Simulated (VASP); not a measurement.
# Li3Mg (Pm-3m) in VASP: notebook

Li3Mg is run at these levels: r2SCAN; tasks: single point.

Everything below comes from runs of VASP 6.6.1. Logs are shortened: lines on timing, memory, paths and dates and some standing lists are left out, and cuts for length are marked.

### 1 The cell of the first run

It takes space group Pm-3m (No. 221, cubic). The conventional cell has a = 4.415 Å, b = 4.415 Å, c = 4.415 Å, α = 90.00°, β = 90.00°, γ = 90.00°. Li (site symmetry 4/mmm) has 8 Li at 3.12 Å and 4 Mg at 3.12 Å within 4.1 Å. Mg (site symmetry m-3m) has 12 Li at 3.12 Å within 4.1 Å.

### 2 Single point, r2SCAN

File POSCAR:

```
Li3Mg
1.0
    4.4152693848      0.0000000000      0.0000000000
    0.0000000000      4.4152693848      0.0000000000
    0.0000000000      0.0000000000      4.4152693848
Li Mg
3 1
Direct
    0.5000000000      0.5000000000      0.0000000000
    0.5000000000      0.0000000000      0.5000000000
    0.0000000000      0.5000000000      0.5000000000
    0.0000000000      0.0000000000      0.0000000000
```

File INCAR.step1:

```
PREC     = Accurate       # precision mode
ENCUT    = 520            # plane-wave cutoff, eV
ISMEAR   = 1              # smearing method
SIGMA    = 0.1            # smearing width, eV
LREAL    = F              # projectors in reciprocal space
LASPH    = T              # aspherical terms in the spheres
NELM     = 60             # most SCF steps
NBANDS   = 14             # bands
GGA      = PE             # functional
ALGO     = Normal         # electronic algorithm
EDIFF    = 1E-4           # SCF threshold, eV
LWAVE    = T              # write WAVECAR
LCHARG   = F              # write CHGCAR
```

File INCAR.step2:

```
PREC     = Accurate       # precision mode
ENCUT    = 520            # plane-wave cutoff, eV
EDIFF    = 1E-6           # SCF threshold, eV
ISMEAR   = 1              # smearing method
SIGMA    = 0.1            # smearing width, eV
LREAL    = F              # projectors in reciprocal space
LASPH    = T              # aspherical terms in the spheres
NELM     = 60             # most SCF steps
ALGO     = Normal         # electronic algorithm
ISIF     = 2              # what is computed and relaxed
LWAVE    = F              # write WAVECAR
LCHARG   = T              # write CHGCAR
METAGGA  = R2SCAN         # meta-GGA
LMIXTAU  = T            
LELF     = T              # ELF
LVHAR    = T            
NBANDS   = 14             # bands
ISTART   = 1
```

File KPOINTS:

```
regular mesh
0
Gamma
  6 6 6
```

Potentials or basis: VASP PAW PBE potentials, release 64 (Li_sv, Mg).

Run with:

```console
$ cat potpaw_PBE.64/Li_sv/POTCAR potpaw_PBE.64/Mg/POTCAR > POTCAR
$ cp INCAR.step1 INCAR
$ mpirun -np 1 vasp_std > vasp.out
$ cp INCAR.step2 INCAR
$ mpirun -np 1 vasp_std > vasp.out
```

OUTCAR:

```text
PREC = Accurate
   ENCUT = 520
   EDIFF = 1E-6
   ISMEAR = 1
   LREAL = F
   LASPH = T
   NELM = 60
   ISIF = 2
   METAGGA = R2SCAN
   ISTART = 1

 ion  position               nearest neighbor table
   1  0.500  0.500  0.000-   4 3.12   4 3.12   4 3.12   4 3.12
   2  0.500  0.000  0.500-   4 3.12   4 3.12   4 3.12   4 3.12
   3  0.000  0.500  0.500-   4 3.12   4 3.12   4 3.12   4 3.12
   4  0.000  0.000  0.000-   1 3.12   2 3.12   3 3.12   2 3.12   3 3.12   1 3.12   3 3.12   3 3.12
                             1 3.12   2 3.12   2 3.12   1 3.12

  LATTYP: Found a simple cubic cell.
 ALAT       =     4.4152693848

  Lattice vectors:

 A1 = (   4.4152693848,   0.0000000000,   0.0000000000)
 A2 = (   0.0000000000,   4.4152693848,   0.0000000000)
 A3 = (   0.0000000000,   0.0000000000,   4.4152693848)

Analysis of symmetry for initial positions (statically):
=====================================================================
 Subroutine PRICEL returns:
 Original cell was already a primitive cell.

 Routine SETGRP: Setting up the symmetry group for a
 simple cubic supercell.

 Subroutine GETGRP returns: Found 48 space group operations
 (whereof 48 operations were pure point group operations)
 out of a pool of 48 trial point group operations.

The static configuration has the point symmetry O_h .

Analysis of symmetry for dynamics (positions and initial velocities):
=====================================================================
 Subroutine PRICEL returns:
 Original cell was already a primitive cell.

 Routine SETGRP: Setting up the symmetry group for a
 simple cubic supercell.

 Subroutine GETGRP returns: Found 48 space group operations
 (whereof 48 operations were pure point group operations)
 out of a pool of 48 trial point group operations.

The dynamic configuration has the point symmetry O_h .

 Subroutine INISYM returns: Found 48 space group operations
 (whereof 48 operations are pure point group operations),
 and found     1 'primitive' translations

----------------------------------------------------------------------------------------

                                     Primitive cell

  volume of cell :      86.0739

  direct lattice vectors                    reciprocal lattice vectors
     4.415269385  0.000000000  0.000000000     0.226486747  0.000000000  0.000000000
     0.000000000  4.415269385  0.000000000     0.000000000  0.226486747  0.000000000
     0.000000000  0.000000000  4.415269385     0.000000000  0.000000000  0.226486747

  length of vectors
     4.415269385  4.415269385  4.415269385     0.226486747  0.226486747  0.226486747

  position of ions in fractional coordinates (direct lattice)
     0.500000000  0.500000000  0.000000000
     0.500000000  0.000000000  0.500000000
     0.000000000  0.500000000  0.500000000
     0.000000000  0.000000000  0.000000000

  ion indices of the primitive-cell ions
   primitive index   ion index
                 1           1
                 2           2
                 3           3
                 4           4

----------------------------------------------------------------------------------------

 KPOINTS: regular mesh

Automatic generation of k-mesh.
 Grid dimensions read from file:
 generate k-points for:    6    6    6

 Generating k-lattice:

  Cartesian coordinates                     Fractional coordinates (reciprocal lattice)
     0.037747791  0.000000000  0.000000000     0.166666667  0.000000000  0.000000000
     0.000000000  0.037747791  0.000000000     0.000000000  0.166666667  0.000000000
     0.000000000  0.000000000  0.037747791     0.000000000  0.000000000  0.166666667

  Length of vectors
     0.037747791  0.037747791  0.037747791

  Shift w.r.t. Gamma in fractional coordinates (k-lattice)
     0.000000000  0.000000000  0.000000000

 Subroutine IBZKPT returns following result:
 ===========================================

 Found     20 irreducible k-points:

 Following reciprocal coordinates:
            Coordinates               Weight
  0.000000  0.000000  0.000000      1.000000
  0.166667  0.000000  0.000000      6.000000
  0.333333  0.000000  0.000000      6.000000
  0.500000  0.000000  0.000000      3.000000
  0.166667  0.166667  0.000000     12.000000
  0.333333  0.166667  0.000000     24.000000
[... 12 lines left out ...]
  0.500000  0.500000  0.333333      6.000000
  0.500000  0.500000  0.500000      1.000000
   k-points           NKPTS =     20   k-points in BZ     NKDIM =     20   number of bands    NBANDS=     14
   number of dos      NEDOS =    301   number of ions     NIONS =      4
   total plane-waves  NPLWV =  46656
   dimension x,y,z NGX =    36 NGY =   36 NGZ =   36
   dimension x,y,z NGXF=    72 NGYF=   72 NGZF=   72
   ions per type =               3   1
   NGX,Y,Z   is equivalent  to a cutoff of  13.55, 13.55, 13.55 a.u.
   NGXF,Y,Z  is equivalent  to a cutoff of  27.11, 27.11, 27.11 a.u.
 SYSTEM =  unknown system
   PREC   = accura    normal or accurate (medium, high low for compatibility)
   ISTART =      1    job   : 0-new  1-cont  2-samecut
   ICHARG =      0    charge: 1-file 2-atom 10-const
   ISPIN  =      1    spin polarized calculation?
   LNONCOLLINEAR =      F non collinear calculations
   LSORBIT =      F    spin-orbit coupling
   LASPH  =      T    aspherical Exc in radial PAW
   ENCUT  =  520.0 eV  38.22 Ry    6.18 a.u.   8.21  8.21  8.21*2*pi/ulx,y,z
   NELM   =     60;   NELMIN=  2; NELMDL=  0     # of ELM steps
   EDIFF  = 0.1E-05   stopping-criterion for ELM
   LREAL  =      F    real-space projection
   EDIFFG = 0.1E-04   stopping-criterion for IOM
   NSW    =      0    number of steps for IOM
   IBRION =     -1    ionic relax: 0-MD 1-quasi-New 2-CG
   NFREE  =      0    steps in history (QN), initial steepest desc. (CG)
   ISIF   =      2    stress and relaxation
   ISYM   =      2    0-nonsym 1-usesym 2-fastsym
   POTIM  = 0.5000    time-step for ionic-motion
   TEBEG  =    0.0;   TEEND  =   0.0 temperature during run
   PSTRESS=    0.0 pullay stress
   NELECT =      11.0000    total number of electrons
   NUPDOWN=      -1.0000    fix difference up-down
   EMIN   =  10.00;   EMAX   =-10.00  energy-range for DOS
   EFERMI =   0.00;   METHOD = LEGACY
   ISMEAR =     1;   SIGMA  =   0.10  broadening in eV -4-tet -1-fermi 0-gaus
   EFERMI_NEDOS =   21; number of points for ismear=-14 and -15
   IALGO  =     38    algorithm
   IMIX   =      4    mixing-type and parameters
     AMIX     =   0.40;   BMIX     =  1.00
     AMIX_MAG =   1.60;   BMIX_MAG =  1.00
  volume/ion in A,a.u.               =      21.52       145.21
  Fermi-wavevector in a.u.,A,eV,Ry     =   0.824610  1.558287  9.251709  0.679981
  Thomas-Fermi vector in A             =   1.936325
   LORBIT       =      0    0 simple, 1 ext, 2 COOP (PROOUT), +10 PAW based schemes
   METAGGA = R2SCAN    functional components
   LHFCALC =     F    Hartree Fock is set to
   AEXX    =    0.0000 exact exchange contribution
   IVDW    =     0    specifies the selected vdW correction
   LEPSILON=     F    determine dielectric tensor
   LRPA    =     F    only Hartree local field effects (RPA)
 non-spin polarized calculation
 Methfessel and Paxton  Order N= 1 SIGMA  =   0.10
  energy-cutoff  :      520.00
  volume of cell :       86.07
 maximum number of plane-waves:      2360
 NGX is ok and might be reduce to    36
   NGX = 17   NGY = 17   NGZ = 17

 number of electron      11.0000001 magnetization

 Free energy of the ion-electron system (eV)
  ---------------------------------------------------
  ext. energy  EPLUGINS =         0.00000000
  ---------------------------------------------------
  free energy    TOTEN  =       -11.38518894 eV

  energy without entropy =      -11.38704652  energy(sigma->0) =      -11.38580814

 E-fermi :   1.0018     XC(G=0):  -7.8394

 val. band max:        0.9971265610   @ k =   0.1667   0.0000   0.0000
 cond. band min:       1.0950256648   @ k =   0.5000   0.5000   0.5000
 fundamental gap:      0.0978991038
 Fermi energy:         1.0018279272

 k-point     1 :       0.0000    0.0000    0.0000
  band No.  band energies     occupation
      1     -47.0966      2.00000
      2     -47.0816      2.00000
      3     -47.0816      2.00000
      4      -3.8699      2.00000
      5       2.2180     -0.00000
      6       2.2180     -0.00000
      7       2.2180     -0.00000
      8       4.6646      0.00000
      9       4.9733      0.00000
     10       4.9733      0.00000
     11       9.6216      0.00000
     12       9.6216      0.00000
     13       9.6216      0.00000
     14       9.9683      0.00000

 k-point     2 :       0.1667    0.0000    0.0000
  band No.  band energies     occupation
      1     -47.0957      2.00000
      2     -47.0825      2.00000
      3     -47.0815      2.00000
      4      -3.6863      2.00000
      5       0.9971      1.07948
      6       2.4398     -0.00000
      7       2.4398     -0.00000
      8       4.8779      0.00000
      9       4.9043      0.00000
     10       6.5144      0.00000
     11       7.7376      0.00000
     12       7.7376      0.00000
     13       9.4452      0.00000
     14       9.6893      0.00000
[... 275 lines left out ...]
      1     -47.0864      2.00000
      2     -47.0864      2.00000
      3     -47.0864      2.00000
      4      -0.4098      2.00000
      5       0.2633      2.00000
      6       0.2633      2.00000
      7       0.7463      2.00180
      8       2.3676     -0.00000
      9       4.0329      0.00000
     10       4.0329      0.00000
     11       4.1445      0.00000
     12      12.5372      0.00000
     13      12.9439      0.00000
     14      12.9440      0.00000

 k-point    20 :       0.5000    0.5000    0.5000
  band No.  band energies     occupation
      1     -47.0864      2.00000
      2     -47.0864      2.00000
      3     -47.0864      2.00000
      4       0.4321      2.00000
      5       0.4321      2.00000
      6       0.4321      2.00000
      7       0.9934      1.14236
      8       1.0950     -0.03310
      9       3.5425      0.00000
     10       3.5425      0.00000
     11       3.5425      0.00000
     12      14.2127      0.00000
     13      14.2127      0.00000
     14      14.2127      0.00000

------------------------ aborting loop because EDIFF is reached ----------------------------------------

  FORCE on cell =-STRESS in cart. coord.  units (eV):
  Direction    XX          YY          ZZ          XY          YZ          ZX
  --------------------------------------------------------------------------------------
  -------------------------------------------------------------------------------------
  Total       -0.6125290     -0.6125290     -0.6125290     -0.0000000     -0.0000000     -0.0000000
  in kB      -11.4015956    -11.4015956    -11.4015956     -0.0000000     -0.0000000     -0.0000000
  external PRESSURE =     -11.4015956 kB  Pullay stress =       0.0000000 kB

 VOLUME and BASIS-vectors are now :
 -----------------------------------------------------------------------------
  energy-cutoff  :      520.00
  volume of cell :       86.07
      direct lattice vectors                 reciprocal lattice vectors
     4.415269385  0.000000000  0.000000000     0.226486747  0.000000000  0.000000000
     0.000000000  4.415269385  0.000000000     0.000000000  0.226486747  0.000000000
     0.000000000  0.000000000  4.415269385     0.000000000  0.000000000  0.226486747

 POSITION                                       TOTAL-FORCE (eV/Angst)
 -----------------------------------------------------------------------------------
      2.20763      2.20763      0.00000         0.000000      0.000000      0.000000
      2.20763      0.00000      2.20763         0.000000      0.000000      0.000000
      0.00000      2.20763      2.20763         0.000000      0.000000      0.000000
      0.00000      0.00000      0.00000         0.000000      0.000000      0.000000
 -----------------------------------------------------------------------------------
    total drift:                                0.000000      0.000000      0.000000

  FREE ENERGIE OF THE ION-ELECTRON SYSTEM (eV)
  ---------------------------------------------------
  free  energy   TOTEN  =       -11.3851889450 eV

  energy  without entropy=      -11.3870465174  energy(sigma->0) =      -11.38580814
```

It took 2 min on 1 thread of Intel Xeon Platinum 8259CL at 2.50GHz (Skylake/Cascade Lake), shared host; peak memory 0.22 GiB.

Results:

```yaml
Free_energy: -11.3852 eV
Band_gap_on_the_k_mesh: zero (an odd number of electrons rules out a gap without spin polarisation)
```

Caveat: the cutoff is under 1.25 times the usual one of these potentials, so pressure, stress and relaxed cells hold a basis-set (Pulay) error; the PAW data sets were made with another functional, which shifts forces and pressure a little.

### 3 Single point, r2SCAN

This run uses another cell than the first one, of 22.32 Å³/atom.

File POSCAR:

```
Li3Mg
1.0
    4.4691194405      0.0000000000      0.0000000000
    0.0000000000      4.4691194405      0.0000000000
    0.0000000000      0.0000000000      4.4691194405
Li Mg
3 1
Direct
    0.5000000000      0.5000000000      0.0000000000
    0.5000000000      0.0000000000      0.5000000000
    0.0000000000      0.5000000000      0.5000000000
    0.0000000000      0.0000000000      0.0000000000
```

File INCAR.step1:

```
SYSTEM = Li3Mg
  PREC = Accurate
  ENCUT = 520
  ISMEAR = 1
  SIGMA = 0.1
  LREAL = .FALSE.
  LASPH = .TRUE.
  NELM = 80
  NBANDS = 14
  GGA = PE
  ALGO = Normal
  EDIFF = 1E-4
  LWAVE = .TRUE.
  LCHARG = .FALSE.
```

File INCAR.step2:

```
SYSTEM = Li3Mg
  PREC = Accurate
  ENCUT = 520
  EDIFF = 1E-6
  ISMEAR = 1
  SIGMA = 0.1
  LREAL = .FALSE.
  LASPH = .TRUE.
  NELM = 80
  ALGO = Normal
  ISIF = 2
  LWAVE = .FALSE.
  LCHARG = .TRUE.
  METAGGA = R2SCAN
  LMIXTAU = .TRUE.
  LELF = .TRUE.
  LVHAR = .TRUE.
  NBANDS = 14
  ISTART = 1
```

File KPOINTS:

```
Automatic mesh
0
G
  6 6 6
  0 0 0
```

Potentials or basis: VASP PAW PBE potentials, release 64 (Li_sv, Mg).

Run with:

```console
$ cat potpaw_PBE.64/Li_sv/POTCAR potpaw_PBE.64/Mg/POTCAR > POTCAR
$ cp INCAR.step1 INCAR
$ mpirun -np 1 vasp_std > vasp.out
$ cp INCAR.step2 INCAR
$ mpirun -np 1 vasp_std > vasp.out
```

Run time: 99 s. Hardware: 1 thread of Intel Xeon Platinum 8259CL at 2.50GHz (Skylake/Cascade Lake), shared host; peak memory 0.22 GiB.

It converged, with:

| Item | Value |
| --- | --- |
| Free energy | -11.3634 eV |
| Band gap on the k mesh | zero (an odd number of electrons rules out a gap without spin polarisation) |

Levels at points of the mesh, in eV from the Fermi level:
```
           k point  band 3  band 4  band 5  band 6  band 7  band 8
(0.00, 0.00, 0.00)  -48.14   -4.79    1.20    1.20    1.20    3.53
(0.50, 0.00, 0.00)  -48.14   -3.56   -2.47    3.08    3.08    3.23
(0.50, 0.50, 0.00)  -48.14   -2.28   -1.09   -1.09   -0.72    4.94
(0.50, 0.50, 0.50)  -48.14   -0.54   -0.54   -0.54    0.01    0.02
```

Caveat: the cutoff is under 1.25 times the usual one of these potentials, so pressure, stress and relaxed cells hold a basis-set (Pulay) error; the PAW data sets were made with another functional, which shifts forces and pressure a little.

The gap in the log of VASP goes by the Fermi energy; the results here count the filled bands.